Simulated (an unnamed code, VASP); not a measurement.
# PbF2 (Fluorocronite) in two plane-wave programs

One calculation is typed for both programs; each brings its own data sets. How far apart do they land? The cell is taken from a series of runs on this material, whose earlier steps may have relaxed, scaled, displaced or heated it; both programs get it as it stands.

Program: the unnamed code. Level of theory: plane waves, with VASP 6.6.1 beside it; RPBE. Results are calculated unless marked as measured.

## 1. Set-up

It takes space group Fm-3m (No. 225, cubic). The conventional cell has a = 5.940 Å, b = 5.940 Å, c = 5.940 Å, α = 90.00°, β = 90.00°, γ = 90.00°. Pb has 8 F at 2.57 Å nearest. Nearest to F lie 4 Pb at 2.57 Å. Farther neighbours and most contacts between anions are not listed.

Structure file:

```cif
data_structure
_symmetry_space_group_name_H-M 'P 1'
_symmetry_Int_Tables_number 1
_cell_length_a 4.2000
_cell_length_b 4.2000
_cell_length_c 4.2000
_cell_angle_alpha 60.000
_cell_angle_beta 60.000
_cell_angle_gamma 60.000
_cell_volume 52.39
loop_
_atom_site_label
_atom_site_type_symbol
_atom_site_fract_x
_atom_site_fract_y
_atom_site_fract_z
_atom_site_occupancy
Pb1 Pb 0.00000 0.00000 0.00000 1
F2 F 0.25000 0.25000 0.25000 1
F3 F 0.75000 0.75000 0.75000 1
```

## 2. VASP: relaxation of cell and atoms, RPBE

The relaxed volume is the usual yardstick between codes: in a stiff, nearly cubic crystal its relative difference is about their pressure difference at one cell divided by the bulk modulus.

Lines of VASP's logs that name or quote its potential files are left out.

The input, INCAR:

```
SYSTEM = PbF2
  ALGO = Normal
  EDIFF = 1E-6
  EDIFFG = -0.005
  ENCUT = 600
  GGA = RP
  IBRION = 2
  ISIF = 3
  ISMEAR = 0
  LASPH = .TRUE.
  LCHARG = .FALSE.
  LREAL = .FALSE.
  LWAVE = .FALSE.
  NELM = 60
  NSW = 80
  PREC = Accurate
  SIGMA = 0.02
```

The input, POSCAR:

```
PbF2
1.0
    0.0000000000      2.9698500000      2.9698500000
    2.9698500000      0.0000000000      2.9698500000
    2.9698500000      2.9698500000      0.0000000000
Pb F
1 2
Direct
    0.0000000000      0.0000000000      0.0000000000
    0.2500000000      0.2500000000      0.2500000000
    0.7500000000      0.7500000000      0.7500000000
```

The input, KPOINTS:

```
k-points
0
G
  6 6 6
  0 0 0
```

The projector-augmented-wave data sets are Pb_d and F (PBE family, release 64).

Launch:

```
$ mpirun -np 1 vasp_std > vasp.out
```

Numbers of over 12 decimals in the logs are rounded to 6 here.

What it wrote:

```text
[banner, memory and clock lines left out]
POSCAR found type information on POSCAR PbF
 POSCAR found :  2 types and       3 ions
|                                                                             |
|                                                                             |
|     You enforced a specific xc type in the INCAR file but a different       |
|     [... a line on the potential file left out ...]
|     I HOPE YOU KNOW WHAT YOU ARE DOING!                                     |
|                                                                             |

 LDA part: xc-table for (Slater+PW92), standard interpolation
 POSCAR, INCAR and KPOINTS ok, starting setup
 FFT: planning ... GRIDC
 FFT: planning ... GRID_SOFT
 FFT: planning ... GRID
 WAVECAR not read
 entering main loop
N       E                     dE             d eps       ncg     rms          rms(c)
DAV:   1     0.329092999646E+03    0.32909E+03   -0.16461E+04   576   0.198E+03
DAV:   2     0.144441049200E+02   -0.31465E+03   -0.30582E+03   658   0.491E+02
DAV:   3    -0.145612393670E+02   -0.29005E+02   -0.28774E+02   662   0.160E+02
DAV:   4    -0.154296977752E+02   -0.86846E+00   -0.86668E+00   658   0.291E+01
DAV:   5    -0.154592026786E+02   -0.29505E-01   -0.29503E-01   608   0.545E+00    0.820E+00
DAV:   6    -0.134497313417E+02    0.20095E+01   -0.10415E+01   732   0.272E+01    0.268E+00
DAV:   7    -0.134677736998E+02   -0.18042E-01   -0.45760E-01   584   0.471E+00    0.161E+00
DAV:   8    -0.134868096341E+02   -0.19036E-01   -0.11651E-01   578   0.438E+00    0.515E-01
DAV:   9    -0.134844794304E+02    0.23302E-02   -0.20880E-02   694   0.118E+00    0.113E-01
DAV:  10    -0.134864438851E+02   -0.19645E-02   -0.23813E-03   576   0.446E-01    0.299E-02
DAV:  11    -0.134864542619E+02   -0.10377E-04   -0.11574E-04   618   0.106E-01    0.107E-02
DAV:  12    -0.134864643717E+02   -0.10110E-04   -0.19862E-05   580   0.456E-02    0.442E-03
DAV:  13    -0.134864641220E+02    0.24964E-06   -0.27657E-06   466   0.200E-02
   1 F= -.13486464E+02 E0= -.13486464E+02  d E =-.134865E+02
       N       E                     dE             d eps       ncg     rms          rms(c)
DAV:   1    -0.156113954919E+02   -0.21249E+01   -0.57540E+01   730   0.118E+02    0.102E+01
DAV:   2    -0.137366684377E+02    0.18747E+01   -0.83328E+00   606   0.306E+01    0.213E+00
DAV:   3    -0.135749273348E+02    0.16174E+00   -0.43155E-01   694   0.107E+01    0.931E-01
DAV:   4    -0.135480134599E+02    0.26914E-01   -0.14954E-01   694   0.574E+00    0.291E-01
DAV:   5    -0.135484090070E+02   -0.39555E-03   -0.12949E-02   580   0.153E+00    0.123E-01
DAV:   6    -0.135477389989E+02    0.67001E-03   -0.31023E-03   760   0.817E-01    0.335E-02
DAV:   7    -0.135477293379E+02    0.96609E-05   -0.16472E-04   582   0.105E-01    0.874E-03
DAV:   8    -0.135477292607E+02    0.77280E-07   -0.22213E-05   600   0.647E-02    0.324E-03
DAV:   9    -0.135477291981E+02    0.62595E-07   -0.27666E-06   592   0.235E-02
   2 F= -.13547729E+02 E0= -.13547729E+02  d E =-.612651E-01
       N       E                     dE             d eps       ncg     rms          rms(c)
DAV:   1    -0.135545854918E+02   -0.68562E-02   -0.17376E-01   732   0.600E+00    0.590E-01
DAV:   2    -0.135485368802E+02    0.60486E-02   -0.29564E-02   610   0.173E+00    0.124E-01
DAV:   3    -0.135480026573E+02    0.53422E-03   -0.16177E-03   734   0.612E-01    0.556E-02
DAV:   4    -0.135479227262E+02    0.79931E-04   -0.49031E-04   692   0.326E-01    0.185E-02
DAV:   5    -0.135479317354E+02   -0.90092E-05   -0.68092E-05   594   0.102E-01    0.124E-02
DAV:   6    -0.135479277938E+02    0.39416E-05   -0.20112E-05   732   0.572E-02    0.193E-03
DAV:   7    -0.135479278341E+02   -0.40308E-07   -0.10382E-06   432   0.937E-03
   3 F= -.13547928E+02 E0= -.13547928E+02  d E =-.614637E-01
[... lines that VASP prints between these steps are left out, but for these:]
 reached required accuracy - stopping structural energy minimisation
```

Parts of OUTCAR (step 2):

```text
 ion  position               nearest neighbor table
   1  0.000  0.000  0.000-   3 2.57   3 2.57   3 2.57   2 2.57   2 2.57   2 2.57   3 2.57   2 2.57

   2  0.250  0.250  0.250-   1 2.57   1 2.57   1 2.57   1 2.57
   3  0.750  0.750  0.750-   1 2.57   1 2.57   1 2.57   1 2.57

----------------------------------------------------------------------------------------

  volume of cell :      52.3882

  direct lattice vectors                    reciprocal lattice vectors
     0.000000000  2.969850000  2.969850000    -0.168358671  0.168358671  0.168358671
     2.969850000  0.000000000  2.969850000     0.168358671 -0.168358671  0.168358671
     2.969850000  2.969850000  0.000000000     0.168358671  0.168358671 -0.168358671

 Following reciprocal coordinates:
            Coordinates               Weight
  0.000000  0.000000  0.000000      1.000000
  0.166667  0.000000  0.000000      8.000000
  0.333333  0.000000  0.000000      8.000000
  0.500000  0.000000  0.000000      4.000000
  0.166667  0.166667  0.000000      6.000000
  0.333333  0.166667  0.000000     24.000000
  0.500000  0.166667  0.000000     24.000000
 -0.333333  0.166667  0.000000     24.000000
 -0.166667  0.166667  0.000000     12.000000
  0.333333  0.333333  0.000000      6.000000
  0.500000  0.333333  0.000000     24.000000
 -0.333333  0.333333  0.000000     12.000000
  0.500000  0.500000  0.000000      3.000000
  0.500000  0.333333  0.166667     24.000000
 -0.333333  0.333333  0.166667     24.000000
 -0.333333  0.500000  0.166667     12.000000
   k-points           NKPTS =     16   k-points in BZ     NKDIM =     16   number of bands    NBANDS=     18
   number of dos      NEDOS =    301   number of ions     NIONS =      3
   total plane-waves  NPLWV =  46656
   dimension x,y,z NGX =    36 NGY =   36 NGZ =   36
   dimension x,y,z NGXF=    72 NGYF=   72 NGZF=   72
   ions per type =               1   2
[...]
17       8.1619      0.00000
     18      13.1509      0.00000

 k-point     6 :       0.3333    0.1667    0.0000
  band No.  band energies     occupation
      1     -19.3254      2.00000
      2     -19.0822      2.00000
      3     -13.3426      2.00000
      4     -13.3352      2.00000
      5     -13.3167      2.00000
      6     -13.3124      2.00000
      7     -13.2571      2.00000
      8      -4.2500      2.00000
      9      -1.3042      2.00000
     10      -1.2608      2.00000
     11      -0.4965      2.00000
     12      -0.3966      2.00000
     13      -0.2101      2.00000
     14       0.6578      2.00000
     15       6.4495      0.00000
     16       8.2803      0.00000
     17       8.4496      0.00000
     18      12.8977      0.00000

 k-point     7 :       0.5000    0.1667    0.0000
  band No.  band energies     occupation
      1     -19.2356      2.00000
      2     -19.1635      2.00000
      3     -13.3444      2.00000
      4     -13.3394      2.00000
      5     -13.3027      2.00000
      6     -13.2930      2.00000
      7     -13.2194      2.00000
      8      -4.5072      2.00000
      9      -1.4270      2.00000
     10      -1.2416      2.00000
     11      -0.7614      2.00000
     12      -0.3012      2.00000
     13      -0.2864      2.00000
     14       1.1013      2.00000
     15       6.4738      0.00000
     16       8.1212      0.00000
     17       8.6671      0.00000
     18      12.6907      0.00000

 k-point     8 :      -0.3333    0.1667    0.0000
  band No.  band energies     occupation
      1     -19.2629      2.00000
      2     -19.1386      2.00000
      3     -13.3419      2.00000
      4     -13.3395      2.00000
      5     -13.3139      2.00000
      6     -13.2888      2.00000
      7     -13.2313      2.00000
      8      -4.4382      2.00000
      9      -1.3729      2.00000
     10      -1.0205      2.00000
     11      -0.9806      2.00000
     12      -0.4505      2.00000
     13      -0.1673      2.00000
     14       1.0233      2.00000
     15       6.5815      0.00000
     16       8.0395      0.00000
     17       8.6012      0.00000
     18      13.1628      0.00000

------------------------ aborting loop because EDIFF is reached ----------------------------------------

  FORCE on cell =-STRESS in cart. coord.  units (eV):
  Direction    XX          YY          ZZ          XY          YZ          ZX
  --------------------------------------------------------------------------------------
  augment   157.43567   157.43567   157.43567    -0.00005    -0.00005    -0.00005
  -------------------------------------------------------------------------------------
  Total        0.0019245      0.0019245      0.0019245     -0.0000000     -0.0000000      0.0000000
  in kB        0.0545703      0.0545703      0.0545703     -0.0000000     -0.0000000      0.0000000
  external PRESSURE =       0.0545703 kB  Pullay stress =       0.0000000 kB

 VOLUME and BASIS-vectors are now :
 -----------------------------------------------------------------------------
  energy-cutoff  :      600.00
  volume of cell :       56.50
      direct lattice vectors                 reciprocal lattice vectors
     0.000000000  3.045674054  3.045674054    -0.164167272  0.164167272  0.164167272
     3.045674054  0.000000000  3.045674054     0.164167272 -0.164167272  0.164167272
     3.045674054  3.045674054  0.000000000     0.164167272  0.164167272 -0.164167272

 POSITION                                       TOTAL-FORCE (eV/Angst)
 -----------------------------------------------------------------------------------
      0.00000      0.00000      0.00000        -0.000000     -0.000000     -0.000000
      1.52284      1.52284      1.52284         0.000000      0.000000     -0.000000
      4.56851      4.56851      4.56851         0.000000     -0.000000      0.000000
 -----------------------------------------------------------------------------------
    total drift:                                0.000000      0.000000      0.000000

  FREE ENERGIE OF THE ION-ELECTRON SYSTEM (eV)
  ---------------------------------------------------
  free  energy   TOTEN  =       -13.5479278341 eV

  energy  without entropy=      -13.5479278341  energy(sigma->0) =      -13.54792783

 reached required accuracy - stopping structural energy minimisation

[... 8 further parts left out ...]
```

CONTCAR:

```
PbF2
   1.00000000000000
     0.0000000000000000    3.0456740538410023    3.0456740538410023
     3.0456740538410023    0.0000000000000000    3.0456740538410023
     3.0456740538410023    3.0456740538410023    0.0000000000000000
  Pb              F
     1     2
Direct
     0.0000000000000000    0.0000000000000000    0.0000000000000000
     0.2500000000000000    0.2500000000000000    0.2500000000000000
     0.7500000000000000    0.7500000000000000    0.7500000000000000
```

[end of part 1 of 2]

[Lines on the potential files, build, host, timing and source positions are cut from VASP's logs without a mark.]

[Logs are printed without paths, hosts, clocks, repeated set-up lines and the standing remarks that a program may print on its own settings, such as how far it seeks lower states.]

[Hosts, paths, dates, database ids (printed as entryN), source tags and the programs' standing remarks are cut or masked in the printed files.]

[VASP runs that did not converge can be left out without a line of their own.]
